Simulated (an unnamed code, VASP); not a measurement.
## Cross-check of InSe between VASP and the unnamed code

Aim: how closely do two programs agree when they are given the same cell, functional and k mesh? The cell is taken from a series of runs on this material, whose earlier steps may have relaxed, scaled, displaced or heated it; both programs get it as it stands.

Main program and level: unnamed code; plane waves, with VASP 6.6.1 beside it; PBE, spin-orbit coupling.

### Step 1. The starting structure

The cell holds 4 atoms: 2 Se and 2 In. Its edges and angles: a = 4.028 Å, b = 4.028 Å, c = 34.000 Å, α = 90.0°, β = 90.0°, γ = 120.0°. It derives from InSe. Vacuum lies along c.

Coordinates:

```
Se In
1.0
     4.02830    0.00000    0.00000
    -2.01415    3.48861    0.00000
     0.00000    0.00000   34.00000
Se In
2 2
Direct
  0.33333 0.66667 0.42084
  0.33333 0.66667 0.57916
  0.66667 0.33333 0.45891
  0.66667 0.33333 0.54109
```

### Step 2. VASP: single point, PBE, spin-orbit coupling

With cell and atoms fixed, the geometry can't cause a difference; cores, projectors, grids and the points listed under the comparison can.

Lines of VASP's logs that name or quote its potential files are left out.

Input file INCAR:

```
SYSTEM = InSe
PREC = Accurate
ENCUT = 400
EDIFF = 1E-06
NELM = 200
ISMEAR = 0
SIGMA = 0.01
LREAL = .FALSE.
ALGO = Normal
GGA = PE
LNONCOLLINEAR = .TRUE.
MAGMOM = 0 0 0 0 0 0 0 0 0 0 0 0
NBANDS = 50
GGA_COMPAT = .FALSE.
LASPH = .TRUE.
LSORBIT = .TRUE.
LORBIT = 11
LWAVE = .FALSE.
LCHARG = .FALSE.
ISIF = 2
LDIPOL = .TRUE.
IDIPOL = 3
DIPOL = 0.5 0.5 0.5
LVHAR = .TRUE.
EFERMI = MIDGAP
NELMDL = -8
KPAR = 2
```

Input file POSCAR:

```
InSe
1.0
    4.0283038166      0.0000000000      0.0000000000
   -2.0141519083      3.4886134394      0.0000000000
    0.0000000000      0.0000000000     34.0000000000
Se In
2 2
Direct
    0.3333333333      0.6666666667      0.4208363843
    0.3333333333      0.6666666667      0.5791636157
    0.6666666666      0.3333333334      0.4589065086
    0.6666666666      0.3333333334      0.5410934914
```

Input file KPOINTS:

```
Automatic mesh
0
Gamma
6 6 1
0 0 0
```

Potentials, in the order of the species: Se and In_d (PBE family, release 64).

Started as:

```sh
mpirun -np 2 vasp_ncl
```

Numbers of over 12 decimals in the logs are rounded to 6 here.

Output:

```text
[banner, memory and clock lines left out]
running    2 mpi-ranks, on    1 nodes
 distrk:  each k-point on    1 cores,    2 groups
 distr:  one band on    1 cores,    1 groups

 POSCAR found type information on POSCAR SeIn
 POSCAR found :  2 types and       4 ions
 LDA part: xc-table for (Slater+PW92), standard interpolation
 POSCAR, INCAR and KPOINTS ok, starting setup
 FFT: planning ... GRIDC
 FFT: planning ... GRID_SOFT
 FFT: planning ... GRID
 WAVECAR not read
 entering main loop
       N       E                     dE             d eps       ncg     rms          rms(c)
DAV:   1     0.279655472535E+03    0.27966E+03   -0.13064E+04  1280   0.954E+02
DAV:   2     0.196259191730E+02   -0.26003E+03   -0.25482E+03  1248   0.274E+02
DAV:   3    -0.133469615281E+02   -0.32973E+02   -0.32677E+02  1280   0.124E+02
DAV:   4    -0.147299073767E+02   -0.13829E+01   -0.13768E+01  1198   0.298E+01
DAV:   5    -0.147793492608E+02   -0.49442E-01   -0.49406E-01  1338   0.514E+00
DAV:   6    -0.147818232535E+02   -0.24740E-02   -0.24739E-02  1670   0.102E+00
DAV:   7    -0.147818527590E+02   -0.29505E-04   -0.29505E-04  1528   0.111E-01
DAV:   8    -0.147818538111E+02   -0.10522E-05   -0.10521E-05  1390   0.198E-02    0.639E+00
DAV:   9    -0.143220263827E+02    0.45983E+00   -0.72238E-01  1332   0.170E+01    0.405E+00
DAV:  10    -0.143102093245E+02    0.11817E-01   -0.47039E-01  1328   0.496E+00    0.118E+00
DAV:  11    -0.143077116376E+02    0.24977E-02   -0.34981E-02  1354   0.226E+00    0.684E-01
DAV:  12    -0.143077256521E+02   -0.14015E-04   -0.90371E-03  1494   0.792E-01    0.334E-01
DAV:  13    -0.143079760207E+02   -0.25037E-03   -0.18852E-03  1396   0.472E-01    0.949E-02
DAV:  14    -0.143080194604E+02   -0.43440E-04   -0.24952E-04  1278   0.124E-01    0.520E-02
[...]
DAV:  20    -0.143082755624E+02   -0.43558E-04   -0.20231E-06   882   0.456E-03    0.230E-03
DAV:  21    -0.143083030311E+02   -0.27469E-04   -0.11056E-06   874   0.288E-03    0.106E-03
DAV:  22    -0.143083147277E+02   -0.11697E-04   -0.28719E-07   862   0.209E-03    0.637E-04
DAV:  23    -0.143083252766E+02   -0.10549E-04   -0.17617E-07   802   0.145E-03    0.340E-04
DAV:  24    -0.143083282633E+02   -0.29868E-05   -0.48243E-08   800   0.814E-04    0.308E-04
DAV:  25    -0.143083297586E+02   -0.14952E-05   -0.72081E-09   654   0.571E-04    0.167E-04
DAV:  26    -0.143083318043E+02   -0.20458E-05   -0.52253E-08   716   0.623E-04    0.157E-04
DAV:  27    -0.143083322297E+02   -0.42531E-06   -0.40474E-09   700   0.359E-04
   1 F= -.14308332E+02 E0= -.14308332E+02  d E =0.000000E+00  mag=     0.0000    -0.0000    -0.0000
```

OUTCAR, selected parts (step 2):

```text
ion  position               nearest neighbor table
   1  0.333  0.667  0.421-   3 2.66   3 2.66   3 2.66
   2  0.333  0.667  0.579-   4 2.66   4 2.66   4 2.66
   3  0.667  0.333  0.459-   1 2.66   1 2.66   1 2.66   4 2.79
   4  0.667  0.333  0.541-   2 2.66   2 2.66   2 2.66   3 2.79

  LATTYP: Found a hexagonal cell.
 ALAT       =     4.0283038166
 C/A-ratio  =     8.4402769870

 Subroutine GETGRP returns: Found 12 space group operations
 (whereof 12 operations were pure point group operations)

The static configuration has the point symmetry D_3h.

 Found     10 irreducible k-points:

   k-points           NKPTS =     10   k-points in BZ     NKDIM =     10   number of bands    NBANDS=     50

   dimension x,y,z NGX =    28 NGY =   28 NGZ =  224
   dimension x,y,z NGXF=    56 NGYF=   56 NGZF=  448

   ENCUT  =  400.0 eV  29.40 Ry    5.42 a.u.   6.57  6.57 55.45*2*pi/ulx,y,z

   NELECT =      38.0000    total number of electrons

 k-points in reciprocal lattice and weights: Automatic mesh
   0.00000000  0.00000000  0.00000000       0.028
   0.16666667 -0.00000000  0.00000000       0.083
  -0.16666667  0.00000000  0.00000000       0.083
   0.33333333  0.00000000  0.00000000       0.083
  -0.33333333 -0.00000000  0.00000000       0.083
   0.50000000  0.00000000  0.00000000       0.083
   0.16666667  0.16666667  0.00000000       0.167
   0.33333333  0.16666667  0.00000000       0.167
  -0.33333333 -0.16666667  0.00000000       0.167
   0.33333333  0.33333333  0.00000000       0.056

 dipolmoment           0.000000      0.000000      0.000000 electrons x Angstroem

 average (electrostatic) potential at core
       1 -61.0556       2 -61.0556       3-104.1901       4-104.1901

 E-fermi :  -2.8866

 k-point     1 :       0.0000    0.0000    0.0000
  band No.  band energies     occupation
    ...
     34      -4.0194      1.00000
     35      -3.9463      1.00000
     36      -3.9463      1.00000
     37      -3.7143      1.00000
     38      -3.7143      1.00000
     39      -2.0897      0.00000
     40      -2.0897      0.00000
     41      -0.8857      0.00000
     42      -0.8857      0.00000
     43       1.1638      0.00000
    ...

 k-point     2 :       0.1667   -0.0000    0.0000
  band No.  band energies     occupation
    ...
     34      -4.4569      1.00000
     35      -4.3669      1.00000
     36      -4.3669      1.00000
     37      -3.6835      1.00000
     38      -3.6835      1.00000
     39      -1.1715      0.00000
     40      -1.1715      0.00000
     41      -0.2198      0.00000
     42      -0.2198      0.00000
     43       0.6838      0.00000
    ...

 k-point     3 :      -0.1667    0.0000    0.0000
  band No.  band energies     occupation
    ...
     34      -4.4569      1.00000
     35      -4.3669      1.00000
     36      -4.3669      1.00000
     37      -3.6835      1.00000
     38      -3.6835      1.00000
     39      -1.1715      0.00000
     40      -1.1715      0.00000
     41      -0.2198      0.00000
     42      -0.2198      0.00000
     43       0.6838      0.00000
    ...

  Total        0.9612459      0.9612459      0.5451518      0.0000000      0.0000000     -0.0000000
  in kB        3.2232285      3.2232285      1.8279911      0.0000000      0.0000000     -0.0000000
  external PRESSURE =       2.7581494 kB  Pullay stress =       0.0000000 kB

  energy-cutoff  :      400.00
  volume of cell :      477.81
      direct lattice vectors                 reciprocal lattice vectors
     4.028303817  0.000000000  0.000000000     0.248243441  0.143323417  0.000000000
    -2.014151908  3.488613439  0.000000000     0.000000000  0.286646835  0.000000000
     0.000000000  0.000000000 34.000000000     0.000000000  0.000000000  0.029411765

 POSITION                                       TOTAL-FORCE (eV/Angst)
 -----------------------------------------------------------------------------------
     -0.00000      2.32574     14.30844        -0.000000      0.000000     -0.088403
     -0.00000      2.32574     19.69156        -0.000000     -0.000000      0.088403
      2.01415      1.16287     15.60282         0.000000     -0.000000     -0.040544
      2.01415      1.16287     18.39718         0.000000     -0.000000      0.040544
 -----------------------------------------------------------------------------------
    total drift:                                0.000000     -0.000000      0.000000

  FREE ENERGIE OF THE ION-ELECTRON SYSTEM (eV)
  ---------------------------------------------------
  free  energy   TOTEN  =       -14.3083322297 eV

  energy  without entropy=      -14.3083322297  energy(sigma->0) =      -14.30833223

 vacuum level on the upper side and lower side of the slab         2.278         2.278

 Spin-Orbit-Coupling matrix elements
 Ion:    1  E_soc:     -0.0414506
 Ion:    2  E_soc:     -0.0414506
 Ion:    3  E_soc:     -0.0701798
 Ion:    4  E_soc:     -0.0701798

 total charge
# of ion       s       p       d       tot
------------------------------------------
    1        1.471   2.333   0.021   3.825
    2        1.471   2.333   0.021   3.825
    3        0.857   0.657   9.882  11.396
    4        0.857   0.657   9.882  11.396
--------------------------------------------------
tot          4.656   5.980  19.806  30.442

 magnetization (x)
# of ion       s       p       d       tot
------------------------------------------
    1        0.000   0.000   0.000   0.000
    2        0.000  -0.000  -0.000  -0.000
    3        0.000   0.000   0.000   0.000
    4        0.000   0.000   0.000   0.000
--------------------------------------------------
tot          0.000   0.000   0.000   0.000

 magnetization (y)
# of ion       s       p       d       tot
------------------------------------------
    1        0.000   0.000   0.000   0.000
    2        0.000   0.000   0.000   0.000
    3        0.000  -0.000   0.000  -0.000
    4        0.000   0.000   0.000   0.000
--------------------------------------------------
tot          0.000   0.000   0.000   0.000

 magnetization (z)
# of ion       s       p       d       tot
------------------------------------------
    1        0.000   0.000  -0.000   0.000
    2        0.000   0.000   0.000   0.000
    3        0.000  -0.000   0.000  -0.000
    4        0.000  -0.000   0.000  -0.000
--------------------------------------------------
tot          0.000  -0.000   0.000  -0.000

[... 3 further parts left out ...]
```

[end of part 1 of 2]

[Lines on the potential files, build, host, timing and source positions are cut from VASP's logs without a mark.]

[Logs are printed without paths, hosts, clocks, repeated set-up lines and the standing remarks that a program may print on its own settings, such as how far it seeks lower states.]

[Hosts, paths, dates, database ids (printed as entryN), source tags and the programs' standing remarks are cut or masked in the printed files.]

[VASP runs that did not converge can be left out without a line of their own.]
